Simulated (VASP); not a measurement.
# ZnBr2: band edges, masses and strain, part 8 of 11

Wanted: where the band edges of ZnBr2 lie, how heavy the carriers are and how strain moves the gap. The start is a computed cell from the Materials Project.

VASP 6.6.1, plane waves and PAW; the level of theory is named at each step.

So far, least gap on mesh and path (eV): step 3 (bands on a dense mesh) 3.08; step 8 (bands on the mesh of the strain series) 3.08; step 10 (bands of the strained cell, strain hydrostatic -0.5 %) 3.09; step 12 (bands of the strained cell, strain hydrostatic 0.5 %) 3.08; step 14 (bands of the strained cell, strain along x -0.5 %) 3.10.

### 15. Strained cell, atoms relaxed, strain along x 0.5 %

Level of this step: PBEsol; plane waves and PAW (Zn, Br) (VASP).

INCAR reads:

```
SYSTEM = ZnBr2
PREC = Accurate
ENCUT = 400
EDIFF = 1E-06
NELM = 100
ISMEAR = 0
SIGMA = 0.02
LREAL = .FALSE.
ALGO = Normal
GGA = PS
NBANDS = 19
LORBIT = 11
LWAVE = .FALSE.
LCHARG = .FALSE.
KPAR = 4
IBRION = 2
NSW = 30
ISIF = 2
EDIFFG = -0.003
```

POSCAR reads:

```
ZnBr2
1.0
    3.1762723500     -2.1405320000      0.0000000000
    3.1762723500      2.1405320000      0.0000000000
   -1.2468733500      0.0000000000      6.9558430000
Zn Br
1 2
Direct
    0.0000000000      0.0000000000      0.0000000000
    0.2703384834      0.2703384834      0.7969717345
    0.7296615166      0.7296615166      0.2030282655
```

KPOINTS reads:

```
Automatic mesh
0
Gamma
8 8 4
0 0 0
```

The projector-augmented-wave data sets are Zn and Br (PBE family, release 64).

Launch:

```bash
> mpirun -np 4 vasp_std
```

The program printed:

```text
[... set-up lines as in an earlier step ...]
 entering main loop
       N       E                     dE             d eps       ncg     rms          rms(c)
DAV:   1     0.160220307885E+03    0.16022E+03   -0.10352E+04  2964   0.111E+03
DAV:   2     0.751866363807E+01   -0.15270E+03   -0.14699E+03  3493   0.252E+02
DAV:   3    -0.772042820951E+01   -0.15239E+02   -0.15180E+02  3380   0.854E+01
DAV:   4    -0.797214376180E+01   -0.25172E+00   -0.25156E+00  3680   0.120E+01
[...]
DAV:  11    -0.754315403928E+01   -0.33206E-04   -0.11882E-04  3244   0.140E-01    0.167E-02
DAV:  12    -0.754315633218E+01   -0.22929E-05   -0.37971E-05  3608   0.105E-01    0.767E-03
DAV:  13    -0.754315640352E+01   -0.71333E-07   -0.46042E-06  3590   0.494E-02
   1 F= -.75431564E+01 E0= -.75431564E+01  d E =-.754316E+01
[... from here on, the cycles between the ionic steps are left out ...]
   2 F= -.75432542E+01 E0= -.75432542E+01  d E =-.977881E-04
   3 F= -.75433352E+01 E0= -.75433352E+01  d E =-.178830E-03
   4 F= -.75433354E+01 E0= -.75433354E+01  d E =-.178976E-03
   5 F= -.75433379E+01 E0= -.75433379E+01  d E =-.253425E-05
   6 F= -.75433440E+01 E0= -.75433440E+01  d E =-.863542E-05
[...]
reached required accuracy - stopping structural energy minimisation
```

Wall time 23 s (4 MPI ranks of Intel Xeon 6975P-C (Granite Rapids), shared host); peak memory 1 GiB.

OUTCAR, selected parts (step 15):

```text
  Total       -1.1252156     -1.8378151     -0.1675162      0.0000000      0.0000000      0.0053125
  in kB      -19.0601853    -31.1310071     -2.8375812      0.0000000      0.0000000      0.0899892
  external PRESSURE =     -17.6762578 kB  Pullay stress =       0.0000000 kB

 POSITION                                       TOTAL-FORCE (eV/Angst)
 -----------------------------------------------------------------------------------
      0.00000     -0.00000      0.00000        -0.000000      0.000000      0.000000
      0.71991      0.00000      5.54734        -0.002592     -0.000000     -0.000596
      4.38576      0.00000      1.40851         0.002592     -0.000000      0.000596
 -----------------------------------------------------------------------------------
    total drift:                                0.000000      0.000000     -0.000000

  FREE ENERGIE OF THE ION-ELECTRON SYSTEM (eV)
  ---------------------------------------------------
  free  energy   TOTEN  =        -7.5433440151 eV

  energy  without entropy=       -7.5433440151  energy(sigma->0) =       -7.54334402

[... 2 parts as in an earlier step ...]

[... 2 further parts left out ...]
[key lines of the parts left out:]
E-fermi :  -1.1958
```

The steps of the relaxation:

```tsv
step	energy less that of the first step (eV)	largest force (eV/Å)
1	0.0000	0.0346
2	-0.0001	0.0232
3	-0.0002	0.0044
4	-0.0002	0.0044
5	-0.0002	0.0036
6	-0.0002	0.0027
```

The relaxed structure:

```xyz
3
Lattice="3.1763 -2.1405 0.0000 3.1763 2.1405 0.0000 -1.2469 0.0000 6.9558" Properties=species:S:1:pos:R:3 pbc="T T T"
Zn    0.0000    0.0000    0.0000
Br    0.7199    0.0000    5.5473
Br    4.3858    0.0000    1.4085
```

First to last step the energy falls by 0.000 eV; the largest move, 0.005 Å, is that of Br3 and 1 other atom alike.

### 16. Bands of the strained cell, strain along x 0.5 %

Edit INCAR of step 15 so:

```diff
@@ -10,3 +10,3 @@
 GGA = PS
-NBANDS = 19
+NBANDS = 26
 LORBIT = 11
@@ -15,5 +15,2 @@
 KPAR = 4
-IBRION = 2
-NSW = 30
 ISIF = 2
-EDIFFG = -0.003
```

POSCAR reads:

```
ZnBr2
1.0
    3.1762723500     -2.1405320000      0.0000000000
    3.1762723500      2.1405320000      0.0000000000
   -1.2468733500      0.0000000000      6.9558430000
Zn Br
1 2
Direct
    0.0000000000      0.0000000000      0.0000000000
    0.2698611503      0.2698611503      0.7975074673
    0.7301388497      0.7301388497      0.2024925327
```

KPOINTS is that of step 15.

KPOINTS_OPT reads:

```
Line mode
16
Line-mode
Reciprocal
  0.00000000   0.00000000   0.00000000 GAMMA
 -0.50000000  -0.50000000   0.00000000 Y

 -0.50000000  -0.50000000   0.00000000 Y
 -0.52486079  -0.52486079   0.31347997 F

 -0.52486079  -0.52486079   0.31347997 F
 -0.50000000  -0.50000000   0.50000000 L

 -0.50000000  -0.50000000   0.50000000 L
 -0.65139931  -0.34860069   0.50000000 I

 -0.34860069   0.34860069   0.50000000 I1
  0.00000000   0.00000000   0.50000000 Z

  0.00000000   0.00000000   0.50000000 Z
 -0.47513921  -0.47513921   0.68652003 F1

 -0.50000000  -0.50000000   0.00000000 Y
 -0.63281191  -0.36718809   0.00000000 X1

 -0.36718809   0.36718809   0.00000000 X
  0.00000000   0.00000000   0.00000000 GAMMA

  0.00000000   0.00000000   0.00000000 GAMMA
 -0.50000000   0.00000000   0.00000000 N

 -0.50000000   0.00000000   0.50000000 M
  0.00000000   0.00000000   0.00000000 GAMMA
```

Launch:

```bash
> mpirun -np 4 vasp_std
```

The program printed:

```text
[... set-up lines as in an earlier step ...]
 entering main loop
       N       E                     dE             d eps       ncg     rms          rms(c)
DAV:   1     0.164234065218E+03    0.16423E+03   -0.97309E+03  4056   0.805E+02
DAV:   2     0.102342947485E+02   -0.15400E+03   -0.14247E+03  4430   0.210E+02
DAV:   3    -0.767061812726E+01   -0.17905E+02   -0.17733E+02  5068   0.751E+01
DAV:   4    -0.797136169528E+01   -0.30074E+00   -0.30051E+00  4682   0.107E+01
[...]
DAV:  11    -0.754334100451E+01   -0.27059E-04   -0.25477E-05  4450   0.402E-02    0.735E-03
DAV:  12    -0.754334297058E+01   -0.19661E-05   -0.61314E-06  4910   0.304E-02    0.293E-03
DAV:  13    -0.754334372951E+01   -0.75892E-06   -0.10427E-06  3974   0.602E-03
   1 F= -.75433437E+01 E0= -.75433437E+01  d E =-.969779E-14
 Start KPOINTS_OPT (optional k-point list driver)
k-point batch [1-78\160]
       N       E                     dE             ncg
DAV:   1     0.540783067802E+03   -0.50030E+05     4056
DAV:   2    -0.111735485395E+05   -0.11714E+05     4536
DAV:   3    -0.125413099412E+05   -0.13678E+04     5122
DAV:   4    -0.125641656896E+05   -0.22856E+02     4592
DAV:   5    -0.125643159565E+05   -0.15027E+00     5246
DAV:   6    -0.125643179241E+05   -0.19677E-02     4836
DAV:   7    -0.125643179599E+05   -0.35794E-04     5148
DAV:   8    -0.125643179606E+05   -0.67391E-06     3570
[...]
k-point batch [157-160\160]
       N       E                     dE             ncg
DAV:   1     0.370790503425E+05   -0.86996E+02      208
DAV:   2     0.364567932151E+05   -0.62226E+03      224
DAV:   3     0.363826886491E+05   -0.74105E+02      252
DAV:   4     0.363813843689E+05   -0.13043E+01      232
DAV:   5     0.363813753280E+05   -0.90408E-02      252
DAV:   6     0.363813751916E+05   -0.13647E-03      248
DAV:   7     0.363813751886E+05   -0.29631E-05      266
DAV:   8     0.363813751885E+05   -0.66480E-07      176
```

It took 26 s on 4 MPI ranks; peak memory 1.2 GiB; 1.7 min of CPU time.

From OUTCAR (step 16):

```text
  Total       -1.1206973     -1.8344667     -0.1655915      0.0000000      0.0000000      0.0043499
  in kB      -18.9836490    -31.0742889     -2.8049773      0.0000000      0.0000000      0.0736833
  external PRESSURE =     -17.6209717 kB  Pullay stress =       0.0000000 kB

 POSITION                                       TOTAL-FORCE (eV/Angst)
 -----------------------------------------------------------------------------------
      0.00000      0.00000      0.00000         0.000000     -0.000000      0.000000
      0.71991      0.00000      5.54734        -0.002589      0.000000     -0.000830
      4.38576      0.00000      1.40851         0.002589      0.000000      0.000830
 -----------------------------------------------------------------------------------
    total drift:                                0.000000      0.000000      0.000000

  FREE ENERGIE OF THE ION-ELECTRON SYSTEM (eV)
  ---------------------------------------------------
  free  energy   TOTEN  =        -7.5433437295 eV

  energy  without entropy=       -7.5433437295  energy(sigma->0) =       -7.54334373

[... 2 parts as in an earlier step ...]

[... 1 further part left out ...]
[key lines of the parts left out:]
E-fermi :  -1.1896
```

The electronic bands at the labelled points (eV, zero at the valence-band top; v1 is the highest filled band, c1 the lowest empty one):

```tsv
point	v4	v3	v2	v1	c1	c2	c3	c4
Γ	-0.50	-0.31	-0.17	-0.09	3.07	4.97	6.41	8.22
0.53 of the way	-1.54	-1.20	-0.40	-0.27	4.09	5.61	7.63	7.89
Y	-2.14	-1.39	-0.56	-0.24	3.32	5.58	7.42	7.69
0.53 of the way	-2.13	-1.39	-0.58	-0.30	3.36	5.68	7.53	7.76
F	-2.12	-1.38	-0.60	-0.39	3.45	5.85	7.77	7.89
0.47 of the way	-2.11	-1.39	-0.61	-0.43	3.48	5.92	7.97	7.99
L	-2.11	-1.40	-0.62	-0.45	3.50	5.95	8.01	8.13
0.47 of the way	-2.29	-1.57	-0.59	-0.35	3.76	6.43	7.65	8.40
I	-2.44	-1.92	-0.45	-0.31	4.30	7.41	7.51	8.49
jump to I1	-2.44	-1.92	-0.45	-0.31	4.30	7.41	7.51	8.49
0.47 of the way	-1.59	-1.24	-0.49	-0.26	4.49	7.07	7.33	7.59
Z	-0.48	-0.35	-0.34	-0.14	3.67	5.00	6.44	7.63
0.47 of the way	-1.31	-1.06	-0.50	-0.38	4.26	6.01	7.46	7.81
F1	-2.12	-1.38	-0.60	-0.39	3.45	5.85	7.77	7.89
jump to Y	-2.14	-1.39	-0.56	-0.24	3.32	5.58	7.42	7.69
0.47 of the way	-2.27	-1.48	-0.61	-0.24	3.54	5.98	7.52	7.66
X1	-2.43	-1.76	-0.57	-0.34	4.09	7.06	7.56	8.10
jump to X	-2.43	-1.76	-0.57	-0.34	4.09	7.06	7.56	8.10
0.47 of the way	-1.77	-1.34	-0.70	-0.15	4.58	6.84	7.69	8.91
Γ	-0.50	-0.31	-0.17	-0.09	3.07	4.97	6.41	8.22
0.53 of the way	-1.56	-0.89	-0.24	-0.08	4.12	5.96	7.08	8.61
N	-1.86	-0.88	-0.52	-0.06	3.84	6.36	8.28	8.61
jump to M	-1.83	-0.79	-0.33	0.00	3.60	6.00	7.87	7.99
0.47 of the way	-1.55	-0.81	-0.21	-0.07	4.15	5.74	6.98	8.75
Γ	-0.50	-0.31	-0.17	-0.09	3.07	4.97	6.41	8.22
```

Of the projections kept (Zn, Br), the largest for each band there; the rest of the weight can lie on other orbitals:

```tsv
point	v4	v3	v2	v1	c1	c2	c3	c4
Γ	Br 0.89	Br 0.98	Br 0.85	Br 1.00	Zn 0.51	Zn 0.63	Zn 0.71	Br 0.62
Y	Br 0.90	Br 0.93	Br 0.91	Br 0.87	Zn 0.58	Zn 0.50	Br 0.71	Zn 0.52
F	Br 0.90	Br 0.93	Br 0.91	Br 0.87	Zn 0.58	Zn 0.50	Br 0.71	Zn 0.51
L	Br 0.90	Br 0.93	Br 0.91	Br 0.87	Zn 0.58	Zn 0.51	Zn 0.51	Br 0.72
I	Br 0.82	Br 0.89	Br 0.94	Br 0.89	Zn 0.52	Br 0.52	Zn 0.51	Br 0.62
I1	Br 0.82	Br 0.89	Br 0.94	Br 0.89	Zn 0.52	Br 0.52	Zn 0.51	Br 0.62
```

Between step 8 and this run (strain along x 0.5 %) the value for the least gap on mesh and path moves from 3.08 eV to 3.07 eV.

### 17. Strained cell, atoms relaxed

Edit INCAR of step 16 so:

```diff
@@ -10,3 +10,3 @@
 GGA = PS
-NBANDS = 26
+NBANDS = 19
 LORBIT = 11
@@ -15,2 +15,5 @@
 KPAR = 4
+IBRION = 2
+NSW = 30
 ISIF = 2
+EDIFFG = -0.003
```

POSCAR reads:

```
ZnBr2
1.0
    3.1604700000     -2.1298293400      0.0000000000
    3.1604700000      2.1298293400      0.0000000000
   -1.2406700000      0.0000000000      6.9558430000
Zn Br
1 2
Direct
    0.0000000000      0.0000000000      0.0000000000
    0.2703384834      0.2703384834      0.7969717345
    0.7296615166      0.7296615166      0.2030282655
```

KPOINTS is that of step 16.

Launch:

```bash
> mpirun -np 4 vasp_std
```

The program printed:

```text
[... set-up lines as in an earlier step ...]
 entering main loop
       N       E                     dE             d eps       ncg     rms          rms(c)
DAV:   1     0.160879944131E+03    0.16088E+03   -0.10367E+04  2964   0.111E+03
DAV:   2     0.723784973377E+01   -0.15364E+03   -0.14728E+03  3552   0.254E+02
DAV:   3    -0.773722416953E+01   -0.14975E+02   -0.14914E+02  3433   0.843E+01
DAV:   4    -0.797803549622E+01   -0.24081E+00   -0.24065E+00  3613   0.117E+01
[...]
DAV:  11    -0.755656133049E+01   -0.31302E-04   -0.11303E-04  3234   0.127E-01    0.170E-02
DAV:  12    -0.755656376539E+01   -0.24349E-05   -0.32995E-05  3600   0.963E-02    0.780E-03
DAV:  13    -0.755656368653E+01    0.78854E-07   -0.46608E-06  3607   0.506E-02
   1 F= -.75565637E+01 E0= -.75565637E+01  d E =-.755656E+01
[...]
2 F= -.75566197E+01 E0= -.75566197E+01  d E =-.559938E-04
[...]
3 F= -.75566641E+01 E0= -.75566641E+01  d E =-.100403E-03
[...]
4 F= -.75566675E+01 E0= -.75566675E+01  d E =-.338319E-05
[...]
5 F= -.75566754E+01 E0= -.75566754E+01  d E =-.113428E-04
[...]
reached required accuracy - stopping structural energy minimisation
```

Wall time 22 s (4 MPI ranks); peak memory 1 GiB.

From OUTCAR (step 17):

```text
  Total       -0.9372545     -1.7944461     -0.1735844      0.0000000      0.0000000     -0.0099754
  in kB      -16.0358455    -30.7018642     -2.9699213      0.0000000      0.0000000     -0.1706734
  external PRESSURE =     -16.5692103 kB  Pullay stress =       0.0000000 kB

 POSITION                                       TOTAL-FORCE (eV/Angst)
 -----------------------------------------------------------------------------------
      0.00000      0.00000      0.00000         0.000000      0.000000      0.000000
      0.72363      0.00000      5.54111         0.002346      0.000000      0.001485
      4.35664      0.00000      1.41473        -0.002346      0.000000     -0.001485
 -----------------------------------------------------------------------------------
    total drift:                                0.000000      0.000000      0.000000

  FREE ENERGIE OF THE ION-ELECTRON SYSTEM (eV)
  ---------------------------------------------------
  free  energy   TOTEN  =        -7.5566754320 eV

  energy  without entropy=       -7.5566754320  energy(sigma->0) =       -7.55667543

[... 2 parts as in an earlier step ...]

[... 2 further parts left out ...]
[key lines of the parts left out:]
E-fermi :  -1.1122
```

### 18. Bands of the strained cell

Edit INCAR of step 17 so:

```diff
@@ -10,3 +10,3 @@
 GGA = PS
-NBANDS = 19
+NBANDS = 26
 LORBIT = 11
@@ -15,5 +15,2 @@
 KPAR = 4
-IBRION = 2
-NSW = 30
 ISIF = 2
-EDIFFG = -0.003
```

POSCAR reads:

```
ZnBr2
1.0
    3.1604700000     -2.1298293400      0.0000000000
    3.1604700000      2.1298293400      0.0000000000
   -1.2406700000      0.0000000000      6.9558430000
Zn Br
1 2
Direct
    0.0000000000      0.0000000000      0.0000000000
    0.2708402745      0.2708402745      0.7966126051
    0.7291597255      0.7291597255      0.2033873949
```

KPOINTS is that of step 17.

KPOINTS_OPT reads:

```
Line mode
16
Line-mode
Reciprocal
  0.00000000   0.00000000   0.00000000 GAMMA
 -0.50000000  -0.50000000   0.00000000 Y

 -0.50000000  -0.50000000   0.00000000 Y
 -0.52461403  -0.52461403   0.31338310 F

 -0.52461403  -0.52461403   0.31338310 F
 -0.50000000  -0.50000000   0.50000000 L

 -0.50000000  -0.50000000   0.50000000 L
 -0.65125597  -0.34874403   0.50000000 I

 -0.34874403   0.34874403   0.50000000 I1
  0.00000000   0.00000000   0.50000000 Z

  0.00000000   0.00000000   0.50000000 Z
 -0.47538597  -0.47538597   0.68661690 F1

 -0.50000000  -0.50000000   0.00000000 Y
 -0.63285398  -0.36714602   0.00000000 X1

 -0.36714602   0.36714602   0.00000000 X
  0.00000000   0.00000000   0.00000000 GAMMA

  0.00000000   0.00000000   0.00000000 GAMMA
 -0.50000000   0.00000000   0.00000000 N

 -0.50000000   0.00000000   0.50000000 M
  0.00000000   0.00000000   0.00000000 GAMMA
```

Launch:

```bash
> mpirun -np 4 vasp_std
```

The program printed:

```text
[... set-up lines as in an earlier step ...]
 entering main loop
       N       E                     dE             d eps       ncg     rms          rms(c)
DAV:   1     0.164836005129E+03    0.16484E+03   -0.97448E+03  4058   0.811E+02
DAV:   2     0.103650736003E+02   -0.15447E+03   -0.14296E+03  4438   0.212E+02
DAV:   3    -0.767390340233E+01   -0.18039E+02   -0.17868E+02  5078   0.754E+01
DAV:   4    -0.797868203810E+01   -0.30478E+00   -0.30451E+00  4668   0.107E+01
[...]
DAV:  11    -0.755667245589E+01   -0.24947E-04   -0.23568E-05  4428   0.395E-02    0.764E-03
DAV:  12    -0.755667435778E+01   -0.19019E-05   -0.61333E-06  4878   0.304E-02    0.291E-03
DAV:  13    -0.755667502051E+01   -0.66273E-06   -0.97679E-07  3962   0.588E-03
   1 F= -.75566750E+01 E0= -.75566750E+01  d E =-.203136E-12
 Start KPOINTS_OPT (optional k-point list driver)
k-point batch [1-78\160]
       N       E                     dE             ncg
DAV:   1     0.690943855684E+03   -0.51211E+05     4064
DAV:   2    -0.110784543606E+05   -0.11769E+05     4476
DAV:   3    -0.124304610649E+05   -0.13520E+04     5090
DAV:   4    -0.124523870881E+05   -0.21926E+02     4628
DAV:   5    -0.124525330657E+05   -0.14598E+00     5292
DAV:   6    -0.124525349739E+05   -0.19082E-02     4826
DAV:   7    -0.124525350081E+05   -0.34160E-04     5214
DAV:   8    -0.124525350087E+05   -0.62797E-06     3528
[...]
k-point batch [157-160\160]
       N       E                     dE             ncg
DAV:   1     0.375415279797E+05    0.14945E+02      208
DAV:   2     0.369353463486E+05   -0.60618E+03      218
DAV:   3     0.368669930257E+05   -0.68353E+02      262
DAV:   4     0.368658956300E+05   -0.10974E+01      240
DAV:   5     0.368658881348E+05   -0.74952E-02      268
DAV:   6     0.368658880247E+05   -0.11012E-03      256
DAV:   7     0.368658880224E+05   -0.23109E-05      248
DAV:   8     0.368658880223E+05   -0.50233E-07      200
```

It took 25 s on 4 MPI ranks; peak memory 1.2 GiB; 98 s of CPU time.

Parts of OUTCAR (step 18):

```text
  Total       -0.9338911     -1.7904375     -0.1721817      0.0000000      0.0000000     -0.0093290
  in kB      -15.9783010    -30.6332805     -2.9459226      0.0000000      0.0000000     -0.1596133
  external PRESSURE =     -16.5191680 kB  Pullay stress =       0.0000000 kB

 POSITION                                       TOTAL-FORCE (eV/Angst)
 -----------------------------------------------------------------------------------
      0.00000      0.00000      0.00000         0.000000      0.000000      0.000000
      0.72363      0.00000      5.54111         0.002426      0.000000      0.001487
      4.35664      0.00000      1.41473        -0.002426      0.000000     -0.001487
 -----------------------------------------------------------------------------------
    total drift:                                0.000000      0.000000     -0.000000

  FREE ENERGIE OF THE ION-ELECTRON SYSTEM (eV)
  ---------------------------------------------------
  free  energy   TOTEN  =        -7.5566750205 eV

  energy  without entropy=       -7.5566750205  energy(sigma->0) =       -7.55667502

[... 2 parts as in an earlier step ...]

[... 1 further part left out ...]
[key lines of the parts left out:]
E-fermi :  -1.1261
```

The run ends at a pressure of -1.65 GPa, with forces up to 0.0028 eV/Å.

[end of part 8 of 11]

[Lines on the potential files, build, host, timing and source positions are cut from VASP's logs without a mark.]

[Logs are printed without paths, hosts, clocks, repeated set-up lines and the standing remarks that a program may print on its own settings, such as how far it seeks lower states.]

[Hosts, paths, dates, database ids (printed as entryN), source tags and the programs' standing remarks are cut or masked in the printed files.]

[In band tables of VASP the shares of atoms and orbitals are scaled to a sum of 1 inside the atoms' spheres.]
